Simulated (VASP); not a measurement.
# Rb2Ni3S4 (Fmmm) in VASP: a series of runs, part 2 of 2

VASP 6.6.1.

## 3. Single point, PBEsol (22.94 Å³/atom)

This run uses another cell than the first one, of 22.94 Å³/atom.

INCAR

```
  ALGO = Normal
  EDIFF = 1E-6
  ENCUT = 520
  GGA = PS
  ISIF = 2
  ISMEAR = 0
  LASPH = T
  LCHARG = T
  LELF = T
  LREAL = F
  LVHAR = T
  LWAVE = F
  NBANDS = 46
  NELM = 60
  PREC = Accurate
  SIGMA = 0.02
```

KPOINTS

```
k-points
0
Gamma
  6 6 6
```

POSCAR

```
Rb2Ni3S4
1.0
    0.0000000000      4.9528561956      7.1476726949
    2.9156591260      0.0000000000      7.1476726949
    2.9156591260      4.9528561956      0.0000000000
Rb Ni S
2 3 4
Direct
    0.6536691127      0.6536691127      0.3463308873
    0.3463308873      0.3463308873      0.6536691127
    0.0000000000      0.0000000000      0.0000000000
    0.0000000000      0.0000000000      0.5000000000
    0.5000000000      0.5000000000      0.0000000000
    0.0683849850      0.7333308580      0.2666691420
    0.2666691420      0.9316150150      0.0683849850
    0.7333308580      0.0683849850      0.9316150150
    0.9316150150      0.2666691420      0.7333308580
```

Potentials or basis: VASP PAW PBE potentials, release 64 (Rb_sv, Ni, S).

The run is started by

```sh
$ cat potpaw_PBE.64/Rb_sv/POTCAR potpaw_PBE.64/Ni/POTCAR potpaw_PBE.64/S/POTCAR > POTCAR
$ mpirun -np 1 vasp_std > vasp.out
```

OUTCAR:

```text
EDIFF = 1E-6
   ENCUT = 520
   GGA = PS
   ISIF = 2
   ISMEAR = 0
   LASPH = T
   LREAL = F
   NELM = 60
   PREC = Accurate

 ion  position               nearest neighbor table
   1  0.654  0.654  0.346-   7 3.38   9 3.38   9 3.44   9 3.44   7 3.44   7 3.44   4 3.62   4 3.62
                             5 3.62   5 3.62   3 3.65   3 3.65   8 3.90   6 3.90   2 4.01   2 4.01
   2  0.346  0.346  0.654-   6 3.38   8 3.38   6 3.44   6 3.44   8 3.44   8 3.44   4 3.62   5 3.62
                             4 3.62   5 3.62   3 3.65   3 3.65   9 3.90   7 3.90   1 4.01   1 4.01
   3  0.000  0.000  0.000-   6 2.18   7 2.18   8 2.18   9 2.18   4 2.87   4 2.87   5 2.87   5 2.87
                             2 3.65   1 3.65   2 3.65   1 3.65
   4  0.000  0.000  0.500-   6 2.19   7 2.19   8 2.19   9 2.19   3 2.87   3 2.87   5 2.92   5 2.92
                             2 3.62   1 3.62   2 3.62   1 3.62
   5  0.500  0.500  0.000-   6 2.19   7 2.19   8 2.19   9 2.19   3 2.87   3 2.87   4 2.92   4 2.92
                             1 3.62   2 3.62   2 3.62   1 3.62
   6  0.068  0.733  0.267-   3 2.18   4 2.19   5 2.19   2 3.38   2 3.44   2 3.44   1 3.90
   7  0.267  0.932  0.068-   3 2.18   4 2.19   5 2.19   1 3.38   1 3.44   1 3.44   2 3.90
   8  0.733  0.068  0.932-   3 2.18   4 2.19   5 2.19   2 3.38   2 3.44   2 3.44   1 3.90
   9  0.932  0.267  0.733-   3 2.18   4 2.19   5 2.19   1 3.38   1 3.44   1 3.44   2 3.90

  LATTYP: Found a face centered orthorhombic cell.
 ALAT       =     5.8313182520
 B/A-ratio  =     1.6987089305
 C/A-ratio  =     2.4514774828

  Lattice vectors:

 A1 = (   0.0000000000,   4.9528561956,   7.1476726949)
 A2 = (   2.9156591260,   0.0000000000,   7.1476726949)
 A3 = (   2.9156591260,   4.9528561956,   0.0000000000)

Analysis of symmetry for initial positions (statically):
=====================================================================
 Subroutine PRICEL returns:
 Original cell was already a primitive cell.

 Routine SETGRP: Setting up the symmetry group for a
 face centered orthorhombic supercell.

 Subroutine GETGRP returns: Found  8 space group operations
 (whereof  8 operations were pure point group operations)
 out of a pool of  8 trial point group operations.

The static configuration has the point symmetry D_2h.

Analysis of symmetry for dynamics (positions and initial velocities):
=====================================================================
 Subroutine PRICEL returns:
 Original cell was already a primitive cell.

 Routine SETGRP: Setting up the symmetry group for a
 face centered orthorhombic supercell.

 Subroutine GETGRP returns: Found  8 space group operations
 (whereof  8 operations were pure point group operations)
 out of a pool of  8 trial point group operations.

The dynamic configuration has the point symmetry D_2h.

 Subroutine INISYM returns: Found  8 space group operations
 (whereof  8 operations are pure point group operations),
 and found     1 'primitive' translations

----------------------------------------------------------------------------------------

                                     Primitive cell

  volume of cell :     206.4368

  direct lattice vectors                    reciprocal lattice vectors
     0.000000000  4.952856196  7.147672695    -0.171487811  0.100951851  0.069952839
     2.915659126  0.000000000  7.147672695     0.171487811 -0.100951851  0.069952839
     2.915659126  4.952856196  0.000000000     0.171487811  0.100951851 -0.069952839

[... 59 lines left out ...]
  0.333333  0.166667 -0.000000      8.000000
[... 16 lines left out ...]
 -0.166667  0.166667  0.166667      8.000000
  0.500000  0.333333  0.166667      4.000000
 [... further k-points ...]
   k-points           NKPTS =     46   k-points in BZ     NKDIM =     46   number of bands    NBANDS=     46
   number of dos      NEDOS =    301   number of ions     NIONS =      9
   total plane-waves  NPLWV = 201600
   dimension x,y,z NGX =    70 NGY =   60 NGZ =   48
   dimension x,y,z NGXF=   140 NGYF=  120 NGZF=   96
   ions per type =               2   3   4
   NGX,Y,Z   is equivalent  to a cutoff of  13.38, 12.92, 13.88 a.u.
   NGXF,Y,Z  is equivalent  to a cutoff of  26.76, 25.84, 27.77 a.u.
 SYSTEM =  unknown system
   PREC   = accura    normal or accurate (medium, high low for compatibility)
   ISTART =      0    job   : 0-new  1-cont  2-samecut
   ICHARG =      2    charge: 1-file 2-atom 10-const
   ISPIN  =      1    spin polarized calculation?
   LNONCOLLINEAR =      F non collinear calculations
   LSORBIT =      F    spin-orbit coupling
   LASPH  =      T    aspherical Exc in radial PAW
   ENCUT  =  520.0 eV  38.22 Ry    6.18 a.u.  16.17 14.35 10.69*2*pi/ulx,y,z
   NELM   =     60;   NELMIN=  2; NELMDL= -5     # of ELM steps
   EDIFF  = 0.1E-05   stopping-criterion for ELM
   LREAL  =      F    real-space projection
   EDIFFG = 0.1E-04   stopping-criterion for IOM
   NSW    =      0    number of steps for IOM
   IBRION =     -1    ionic relax: 0-MD 1-quasi-New 2-CG
   NFREE  =      0    steps in history (QN), initial steepest desc. (CG)
   ISIF   =      2    stress and relaxation
   ISYM   =      2    0-nonsym 1-usesym 2-fastsym
   POTIM  = 0.5000    time-step for ionic-motion
   TEBEG  =    0.0;   TEEND  =   0.0 temperature during run
   PSTRESS=    0.0 pullay stress
   NELECT =      72.0000    total number of electrons
   NUPDOWN=      -1.0000    fix difference up-down
   EMIN   =  10.00;   EMAX   =-10.00  energy-range for DOS
   EFERMI =   0.00;   METHOD = LEGACY
   ISMEAR =     0;   SIGMA  =   0.02  broadening in eV -4-tet -1-fermi 0-gaus
   EFERMI_NEDOS =   21; number of points for ismear=-14 and -15
   IALGO  =     38    algorithm
   IMIX   =      4    mixing-type and parameters
     AMIX     =   0.40;   BMIX     =  1.00
     AMIX_MAG =   1.60;   BMIX_MAG =  1.00
  volume/ion in A,a.u.               =      22.94       154.79
  Fermi-wavevector in a.u.,A,eV,Ry     =   1.152365  2.177654 18.067781  1.327944
  Thomas-Fermi vector in A             =   2.289016
   LORBIT       =      0    0 simple, 1 ext, 2 COOP (PROOUT), +10 PAW based schemes
   GGA     = PS    functional components
   LHFCALC =     F    Hartree Fock is set to
   AEXX    =    0.0000 exact exchange contribution
   IVDW    =     0    specifies the selected vdW correction
   LEPSILON=     F    determine dielectric tensor
   LRPA    =     F    only Hartree local field effects (RPA)
 non-spin polarized calculation
 Gauss-broadening in eV      SIGMA  =   0.02
  energy-cutoff  :      520.00
  volume of cell :      206.44
 maximum number of plane-waves:      5584
 NGX is ok and might be reduce to    70
   NGX = 33   NGY = 29   NGZ = 21

 number of electron      72.0000002 magnetization

 Free energy of the ion-electron system (eV)
  ---------------------------------------------------
  ext. energy  EPLUGINS =         0.00000000
  ---------------------------------------------------
  free energy    TOTEN  =       -44.82986687 eV

  energy without entropy =      -44.82986687  energy(sigma->0) =      -44.82986687

 E-fermi :   3.4690     XC(G=0):  -9.1113

 val. band max:        3.3857666317   @ k =   0.0000   0.3333   0.3333
 cond. band min:       4.1511829527   @ k =  -0.3333   0.3333   0.0000
 fundamental gap:      0.7654163210
 Fermi energy:         3.4689875325

 k-point     1 :       0.0000    0.0000    0.0000
  band No.  band energies     occupation
      1     -23.6217      2.00000
      2     -23.5896      2.00000
      3     -11.0729      2.00000
      4      -9.6137      2.00000
      5      -9.3923      2.00000
      6      -8.8414      2.00000
[... 1165 lines left out ...]
     45       8.6703      0.00000
     46       8.9070      0.00000

 [... further k-points ...]
[... 5 lines left out ...]
  --------------------------------------------------------------------------------------
  -------------------------------------------------------------------------------------
  Total       -1.0442677     -1.0375975     -0.9805023     -0.0000000      0.0000000      0.0000000
  in kB       -8.1046692     -8.0529013     -7.6097792     -0.0000000      0.0000000      0.0000000
  external PRESSURE =      -7.9224499 kB  Pullay stress =       0.0000000 kB

 VOLUME and BASIS-vectors are now :
 -----------------------------------------------------------------------------
  energy-cutoff  :      520.00
  volume of cell :      206.44
      direct lattice vectors                 reciprocal lattice vectors
     0.000000000  4.952856196  7.147672695    -0.171487811  0.100951851  0.069952839
     2.915659126  0.000000000  7.147672695     0.171487811 -0.100951851  0.069952839
     2.915659126  4.952856196  0.000000000     0.171487811  0.100951851 -0.069952839

 POSITION                                       TOTAL-FORCE (eV/Angst)
 -----------------------------------------------------------------------------------
      2.91566      4.95286      9.34443        -0.000000      0.000000      0.000210
      2.91566      4.95286      4.95092        -0.000000      0.000000     -0.000210
      0.00000      0.00000      0.00000        -0.000000      0.000000     -0.000000
      1.45783      2.47643      0.00000        -0.000000      0.000000     -0.000000
      1.45783      2.47643      7.14767         0.000000      0.000000     -0.000000
      2.91566      1.65947      5.73040        -0.000000     -0.006815     -0.014411
      2.91566      1.65947      8.56494        -0.000000     -0.006815      0.014411
      2.91566      8.24624      5.73040        -0.000000      0.006815     -0.014411
      2.91566      8.24624      8.56494        -0.000000      0.006815      0.014411
 -----------------------------------------------------------------------------------
    total drift:                                0.000000      0.000000      0.000000

  FREE ENERGIE OF THE ION-ELECTRON SYSTEM (eV)
  ---------------------------------------------------
  free  energy   TOTEN  =       -44.8298668657 eV

  energy  without entropy=      -44.8298668657  energy(sigma->0) =      -44.82986687
```

It took 13 min on 1 thread of Intel Xeon 6975P-C (Granite Rapids), shared host; peak memory 0.69 GiB.

What came out:

```
Free energy            : -44.8299 eV
Pressure               : -0.8 GPa
Largest force          : 0.016 eV/Å
Band gap on the k mesh : 0.77 eV (least direct gap 0.92 eV)
```

Forces in eV/Å, atoms in the order of the input:
```
Rb   0.000  0.000  0.000
Rb   0.000  0.000  0.000
Ni   0.000  0.000  0.000
Ni   0.000  0.000  0.000
Ni   0.000  0.000  0.000
S    0.000 -0.007 -0.014
S    0.000 -0.007  0.014
S    0.000  0.007 -0.014
S    0.000  0.007  0.014
```

Levels at points of the mesh, in eV from the valence-band top:
| k point | band 32 | band 33 | band 34 | band 35 | band 36 | band 37 | band 38 | band 39 | band 40 | band 41 |
| --- | --- | --- | --- | --- | --- | --- | --- | --- | --- | --- |
| (0.00, 0.00, 0.00) | -1.08 | -1.05 | -0.42 | -0.18 | -0.16 | 1.35 | 1.35 | 2.24 | 2.48 | 3.87 |
| (0.50, 0.00, 0.00) | -1.05 | -0.86 | -0.27 | -0.22 | -0.21 | 1.00 | 1.14 | 1.30 | 2.80 | 3.68 |
| (0.50, 0.50, 0.00) | -1.08 | -1.05 | -0.43 | -0.21 | -0.15 | 1.36 | 1.37 | 2.38 | 3.51 | 3.93 |
| (0.50, 0.00, 0.50) | -1.04 | -0.87 | -0.33 | -0.22 | -0.16 | 1.17 | 1.29 | 1.34 | 3.02 | 3.69 |
| (0.00, 0.50, 0.50) | -1.06 | -0.81 | -0.34 | -0.19 | -0.13 | 0.97 | 1.04 | 1.26 | 2.57 | 3.17 |

Caveat: the PAW data sets were made with another functional, which shifts forces and pressure a little. A k mesh can miss the band edges.
